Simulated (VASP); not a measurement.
ScGa3, 4 atoms in the cell. Symmetry: Pm-3m, No. 221, cubic system. The conventional cell has a = 4.095 Å, b = 4.095 Å, c = 4.095 Å, α = 90.00°, β = 90.00°, γ = 90.00°. Ga (site symmetry 4/mmm) has 8 Ga at 2.90 Å and 4 Sc at 2.90 Å as nearest neighbours. Sc (site symmetry m-3m) is surrounded by 12 Ga at 2.90 Å. 

```yaml
Program: VASP 6.6.1
Task: relaxation of cell and atoms
Functional: PW91
Potentials_or_basis: VASP PAW PBE potentials, release 64 (Ga_d, Sc_sv)
Cutoff: 600 eV
k_mesh: 7 × 7 × 7
Occupations: fermi-dirac, width 0.05 eV
Spin: no spin polarisation
Further_INCAR_settings: ALGO = Normal; EDIFF = 1e-06; IBRION = 2; EDIFFG = -0.005; NSW = 60; ISIF = 3
```

Potentials or basis: VASP PAW PBE potentials, release 64 (Ga_d, Sc_sv).

The run is started by

```sh
$ cat potpaw_PBE.64/Ga_d/POTCAR potpaw_PBE.64/Sc_sv/POTCAR > POTCAR
$ mpirun -np 1 vasp_std > vasp.out
```

Hardware: 1 thread of Intel(R) Xeon(R) Platinum 8259CL CPU @ 2.50GHz (Skylake/Cascade Lake), on a shared host.

Problem. How long does it take, and how much memory?

Solution. Run time: 95 s on 1 thread of Intel(R) Xeon(R) Platinum 8259CL CPU @ 2.50GHz (Skylake/Cascade Lake) (shared host), peak memory 0.23 GiB. Counts: scf iterations 27, k points 20, ion steps 3.
